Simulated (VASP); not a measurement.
# NbZn3 (Pm-3m) in VASP: further runs

The runs below take NbZn3 through single point, with r2SCAN.

Everything below comes from runs of VASP 6.6.1. Logs are shortened: lines on timing, memory, paths and dates and some standing lists are left out, and cuts for length are marked.

## Step 1: The cell of the first run

Symmetry: Pm-3m, No. 221, cubic system. Conventional cell: a = 3.823 Å, b = 3.823 Å, c = 3.823 Å, α = 90.00°, β = 90.00°, γ = 90.00°. Nb (site symmetry m-3m) has 12 Zn at 2.70 Å within 3.6 Å. Within 3.6 Å of Zn (site symmetry 4/mmm) lie 4 Nb at 2.70 Å and 8 Zn at 2.70 Å.

## Step 2: Single point, r2SCAN

The input, POSCAR:

```
NbZn3
1.0
    3.8229420200      0.0000000000      0.0000000000
    0.0000000000      3.8229420200      0.0000000000
    0.0000000000      0.0000000000      3.8229420200
Nb Zn
1 3
Direct
    0.0000000000      0.0000000000      0.0000000000
    0.0000000000      0.5000000000      0.5000000000
    0.5000000000      0.0000000000      0.5000000000
    0.5000000000      0.5000000000      0.0000000000
```

The input, INCAR.step1:

```
PREC = Accurate ; ENCUT = 520
ISMEAR = -1 ; SIGMA = 0.1
LREAL = F ; LASPH = T
NELM = 80 ; NBANDS = 32
GGA = PE ; ALGO = Normal
EDIFF = 1E-4 ; LWAVE = T
LCHARG = F
```

The input, INCAR.step2:

```
PREC = Accurate ; ENCUT = 520
EDIFF = 1E-6 ; ISMEAR = -1
SIGMA = 0.1 ; LREAL = F
LASPH = T ; NELM = 80
ALGO = Normal ; ISIF = 2
LWAVE = F ; LCHARG = T
METAGGA = R2SCAN ; LMIXTAU = T
LELF = T ; LVHAR = T
NBANDS = 32 ; ISTART = 1
```

The input, KPOINTS:

```
regular mesh
0
Gamma
  9 9 9
```

Potentials or basis: VASP PAW PBE potentials, release 64 (Nb_sv, Zn).

Launch:

```bash
$ cat potpaw_PBE.64/Nb_sv/POTCAR potpaw_PBE.64/Zn/POTCAR > POTCAR
$ cp INCAR.step1 INCAR
$ mpirun -np 1 vasp_std > vasp.out
$ cp INCAR.step2 INCAR
$ mpirun -np 1 vasp_std > vasp.out
```

OUTCAR:

```text
PREC = Accurate
   ENCUT = 520
   EDIFF = 1E-6
   ISMEAR = -1
   LREAL = F
   LASPH = T
   NELM = 80
   ISIF = 2
   METAGGA = R2SCAN
   ISTART = 1

 ion  position               nearest neighbor table
   1  0.000  0.000  0.000-   2 2.70   3 2.70   4 2.70   2 2.70   3 2.70   2 2.70   4 2.70   2 2.70
                             3 2.70   4 2.70   3 2.70   4 2.70
   2  0.000  0.500  0.500-   1 2.70   3 2.70   4 2.70   1 2.70   4 2.70   1 2.70   3 2.70   1 2.70
                             3 2.70   4 2.70   4 2.70   3 2.70
   3  0.500  0.000  0.500-   1 2.70   2 2.70   4 2.70   1 2.70   4 2.70   2 2.70   4 2.70   4 2.70
                             1 2.70   2 2.70   1 2.70   2 2.70
   4  0.500  0.500  0.000-   1 2.70   2 2.70   3 2.70   2 2.70   3 2.70   1 2.70   3 2.70   3 2.70
                             1 2.70   2 2.70   2 2.70   1 2.70

  LATTYP: Found a simple cubic cell.
 ALAT       =     3.8229420200

  Lattice vectors:

 A1 = (   3.8229420200,   0.0000000000,   0.0000000000)
 A2 = (   0.0000000000,   3.8229420200,   0.0000000000)
 A3 = (   0.0000000000,   0.0000000000,   3.8229420200)

Analysis of symmetry for initial positions (statically):
=====================================================================
 Subroutine PRICEL returns:
 Original cell was already a primitive cell.

 Routine SETGRP: Setting up the symmetry group for a
 simple cubic supercell.

 Subroutine GETGRP returns: Found 48 space group operations
 (whereof 48 operations were pure point group operations)
 out of a pool of 48 trial point group operations.

The static configuration has the point symmetry O_h .

Analysis of symmetry for dynamics (positions and initial velocities):
=====================================================================
 Subroutine PRICEL returns:
 Original cell was already a primitive cell.

 Routine SETGRP: Setting up the symmetry group for a
 simple cubic supercell.

 Subroutine GETGRP returns: Found 48 space group operations
 (whereof 48 operations were pure point group operations)
 out of a pool of 48 trial point group operations.

The dynamic configuration has the point symmetry O_h .

 Subroutine INISYM returns: Found 48 space group operations
 (whereof 48 operations are pure point group operations),
 and found     1 'primitive' translations

----------------------------------------------------------------------------------------

                                     Primitive cell

  volume of cell :      55.8719

  direct lattice vectors                    reciprocal lattice vectors
     3.822942020  0.000000000  0.000000000     0.261578647  0.000000000  0.000000000
     0.000000000  3.822942020  0.000000000     0.000000000  0.261578647  0.000000000
     0.000000000  0.000000000  3.822942020     0.000000000  0.000000000  0.261578647

  length of vectors
     3.822942020  3.822942020  3.822942020     0.261578647  0.261578647  0.261578647

  position of ions in fractional coordinates (direct lattice)
     0.000000000  0.000000000  0.000000000
     0.000000000  0.500000000  0.500000000
     0.500000000  0.000000000  0.500000000
     0.500000000  0.500000000  0.000000000

  ion indices of the primitive-cell ions
   primitive index   ion index
                 1           1
                 2           2
                 3           3
                 4           4

----------------------------------------------------------------------------------------

 KPOINTS: regular mesh

Automatic generation of k-mesh.
 Grid dimensions read from file:
 generate k-points for:    9    9    9

 Generating k-lattice:

  Cartesian coordinates                     Fractional coordinates (reciprocal lattice)
     0.029064294  0.000000000  0.000000000     0.111111111  0.000000000  0.000000000
     0.000000000  0.029064294  0.000000000     0.000000000  0.111111111  0.000000000
     0.000000000  0.000000000  0.029064294     0.000000000  0.000000000  0.111111111

  Length of vectors
     0.029064294  0.029064294  0.029064294

  Shift w.r.t. Gamma in fractional coordinates (k-lattice)
     0.000000000  0.000000000  0.000000000

 Subroutine IBZKPT returns following result:
 ===========================================

 Found     35 irreducible k-points:

 Following reciprocal coordinates:
            Coordinates               Weight
  0.000000  0.000000  0.000000      1.000000
  0.111111  0.000000  0.000000      6.000000
  0.222222  0.000000  0.000000      6.000000
  0.333333  0.000000  0.000000      6.000000
  0.444444  0.000000  0.000000      6.000000
  0.111111  0.111111  0.000000     12.000000
[... 16 lines left out ...]
  0.333333  0.333333  0.111111     24.000000
  0.444444  0.333333  0.111111     48.000000
 [... further k-points ...]
   k-points           NKPTS =     35   k-points in BZ     NKDIM =     35   number of bands    NBANDS=     32
   number of dos      NEDOS =    301   number of ions     NIONS =      4
   total plane-waves  NPLWV =  21952
   dimension x,y,z NGX =    28 NGY =   28 NGZ =   28
   dimension x,y,z NGXF=    56 NGYF=   56 NGZF=   56
   ions per type =               1   3
   NGX,Y,Z   is equivalent  to a cutoff of  12.18, 12.18, 12.18 a.u.
   NGXF,Y,Z  is equivalent  to a cutoff of  24.35, 24.35, 24.35 a.u.
 SYSTEM =  unknown system
   PREC   = accura    normal or accurate (medium, high low for compatibility)
   ISTART =      1    job   : 0-new  1-cont  2-samecut
   ICHARG =      0    charge: 1-file 2-atom 10-const
   ISPIN  =      1    spin polarized calculation?
   LNONCOLLINEAR =      F non collinear calculations
   LSORBIT =      F    spin-orbit coupling
   LASPH  =      T    aspherical Exc in radial PAW
   ENCUT  =  520.0 eV  38.22 Ry    6.18 a.u.   7.11  7.11  7.11*2*pi/ulx,y,z
   NELM   =     80;   NELMIN=  2; NELMDL=  0     # of ELM steps
   EDIFF  = 0.1E-05   stopping-criterion for ELM
   LREAL  =      F    real-space projection
   EDIFFG = 0.1E-04   stopping-criterion for IOM
   NSW    =      0    number of steps for IOM
   IBRION =     -1    ionic relax: 0-MD 1-quasi-New 2-CG
   NFREE  =      0    steps in history (QN), initial steepest desc. (CG)
   ISIF   =      2    stress and relaxation
   ISYM   =      2    0-nonsym 1-usesym 2-fastsym
   POTIM  = 0.5000    time-step for ionic-motion
   TEBEG  =    0.0;   TEEND  =   0.0 temperature during run
   PSTRESS=    0.0 pullay stress
   NELECT =      49.0000    total number of electrons
   NUPDOWN=      -1.0000    fix difference up-down
   EMIN   =  10.00;   EMAX   =-10.00  energy-range for DOS
   EFERMI =   0.00;   METHOD = LEGACY
   ISMEAR =    -1;   SIGMA  =   0.10  broadening in eV -4-tet -1-fermi 0-gaus
   EFERMI_NEDOS =   21; number of points for ismear=-14 and -15
   IALGO  =     38    algorithm
   IMIX   =      4    mixing-type and parameters
     AMIX     =   0.40;   BMIX     =  1.00
     AMIX_MAG =   1.60;   BMIX_MAG =  1.00
  volume/ion in A,a.u.               =      13.97        94.26
  Fermi-wavevector in a.u.,A,eV,Ry     =   1.567025  2.961247 33.410005  2.455566
  Thomas-Fermi vector in A             =   2.669266
   LORBIT       =      0    0 simple, 1 ext, 2 COOP (PROOUT), +10 PAW based schemes
   METAGGA = R2SCAN    functional components
   LHFCALC =     F    Hartree Fock is set to
   AEXX    =    0.0000 exact exchange contribution
   IVDW    =     0    specifies the selected vdW correction
   LEPSILON=     F    determine dielectric tensor
   LRPA    =     F    only Hartree local field effects (RPA)
 non-spin polarized calculation
  energy-cutoff  :      520.00
  volume of cell :       55.87
 maximum number of plane-waves:      1514
   NGX = 15   NGY = 15   NGZ = 15

 number of electron      48.9999946 magnetization

 Free energy of the ion-electron system (eV)
  ---------------------------------------------------
  ext. energy  EPLUGINS =         0.00000000
  ---------------------------------------------------
  free energy    TOTEN  =       -52.25950493 eV

  energy without entropy =      -52.22206693  energy(sigma->0) =      -52.24078593

 E-fermi :   5.9528     XC(G=0): -13.7254

 val. band max:        5.8981457717   @ k =   0.4444   0.3333   0.0000
 cond. band min:       5.9866775094   @ k =   0.3333   0.3333   0.0000
 fundamental gap:      0.0885317377
 Fermi energy:         5.9527629539

 k-point     1 :       0.0000    0.0000    0.0000
  band No.  band energies     occupation
      1     -50.3318      2.00000
      2     -25.7239      2.00000
      3     -25.7239      2.00000
      4     -25.7239      2.00000
      5      -4.2189      2.00000
      6      -2.1804      2.00000
[... 24 lines left out ...]
     31      14.0176      0.00000
     32      14.8438      0.00000

 k-point     2 :       0.1111    0.0000    0.0000
  band No.  band energies     occupation
      1     -50.3314      2.00000
      2     -25.7334      2.00000
      3     -25.7236      2.00000
      4     -25.7236      2.00000
      5      -4.0671      2.00000
      6      -2.1475      2.00000
[... 24 lines left out ...]
     31      14.4268      0.00000
     32      15.0041      0.00000

 k-point     3 :       0.2222    0.0000    0.0000
  band No.  band energies     occupation
      1     -50.3303      2.00000
      2     -25.7575      2.00000
      3     -25.7228      2.00000
      4     -25.7228      2.00000
      5      -3.6264      2.00000
      6      -2.0583      2.00000
[... 24 lines left out ...]
     31      15.0153      0.00000
     32      15.0153      0.00000

 k-point     4 :       0.3333    0.0000    0.0000
  band No.  band energies     occupation
      1     -50.3291      2.00000
      2     -25.7848      2.00000
      3     -25.7220      2.00000
      4     -25.7220      2.00000
      5      -2.9583      2.00000
      6      -1.9349      2.00000
[... 654 lines left out ...]
     31      13.7610      0.00000
     32      15.5227      0.00000

 k-point    23 :       0.3333    0.3333    0.1111
  band No.  band energies     occupation
      1     -50.3262      2.00000
      2     -25.7781      2.00000
      3     -25.7744      2.00000
      4     -25.7277      2.00000
      5      -2.1604      2.00000
      6      -1.8040      2.00000
[... 24 lines left out ...]
     31      13.7840      0.00000
     32      14.0775      0.00000

 k-point    24 :       0.4444    0.3333    0.1111
  band No.  band energies     occupation
      1     -50.3255      2.00000
      2     -25.7921      2.00000
      3     -25.7741      2.00000
      4     -25.7269      2.00000
      5      -1.9684      2.00000
      6      -1.7792      2.00000
[... 24 lines left out ...]
     31      13.4490      0.00000
     32      15.2316      0.00000

 [... further k-points ...]

------------------------ aborting loop because EDIFF is reached ----------------------------------------

  FORCE on cell =-STRESS in cart. coord.  units (eV):
  Direction    XX          YY          ZZ          XY          YZ          ZX
  --------------------------------------------------------------------------------------
  -------------------------------------------------------------------------------------
  Total        3.5476050      3.5476050      3.5476050      0.0000000      0.0000000      0.0000000
  in kB      101.7308579    101.7308579    101.7308579      0.0000000      0.0000000      0.0000000
  external PRESSURE =     101.7308579 kB  Pullay stress =       0.0000000 kB

 VOLUME and BASIS-vectors are now :
 -----------------------------------------------------------------------------
  energy-cutoff  :      520.00
  volume of cell :       55.87
      direct lattice vectors                 reciprocal lattice vectors
     3.822942020  0.000000000  0.000000000     0.261578647  0.000000000  0.000000000
     0.000000000  3.822942020  0.000000000     0.000000000  0.261578647  0.000000000
     0.000000000  0.000000000  3.822942020     0.000000000  0.000000000  0.261578647

 POSITION                                       TOTAL-FORCE (eV/Angst)
 -----------------------------------------------------------------------------------
      0.00000      0.00000      0.00000         0.000000      0.000000      0.000000
      0.00000      1.91147      1.91147         0.000000      0.000000      0.000000
      1.91147      0.00000      1.91147         0.000000      0.000000      0.000000
      1.91147      1.91147      0.00000         0.000000      0.000000      0.000000
 -----------------------------------------------------------------------------------
    total drift:                                0.000000      0.000000      0.000000

  FREE ENERGIE OF THE ION-ELECTRON SYSTEM (eV)
  ---------------------------------------------------
  free  energy   TOTEN  =       -52.2595049287 eV

  energy  without entropy=      -52.2220669255  energy(sigma->0) =      -52.24078593
```

Run time: 83 s. Hardware: 1 thread of Intel Xeon 6975P-C (Granite Rapids), shared host; peak memory 0.19 GiB.

Results:

| Property | Result |
| --- | --- |
| Free energy | -52.2595 eV |
| Pressure | 10.2 GPa |
| Band gap on the k mesh | zero (an odd number of electrons rules out a gap without spin polarisation) |

Caveat: the cell stands under pressure; the PAW data sets were made with another functional, which shifts forces and pressure a little.

(Continued in part 2 of 2.)
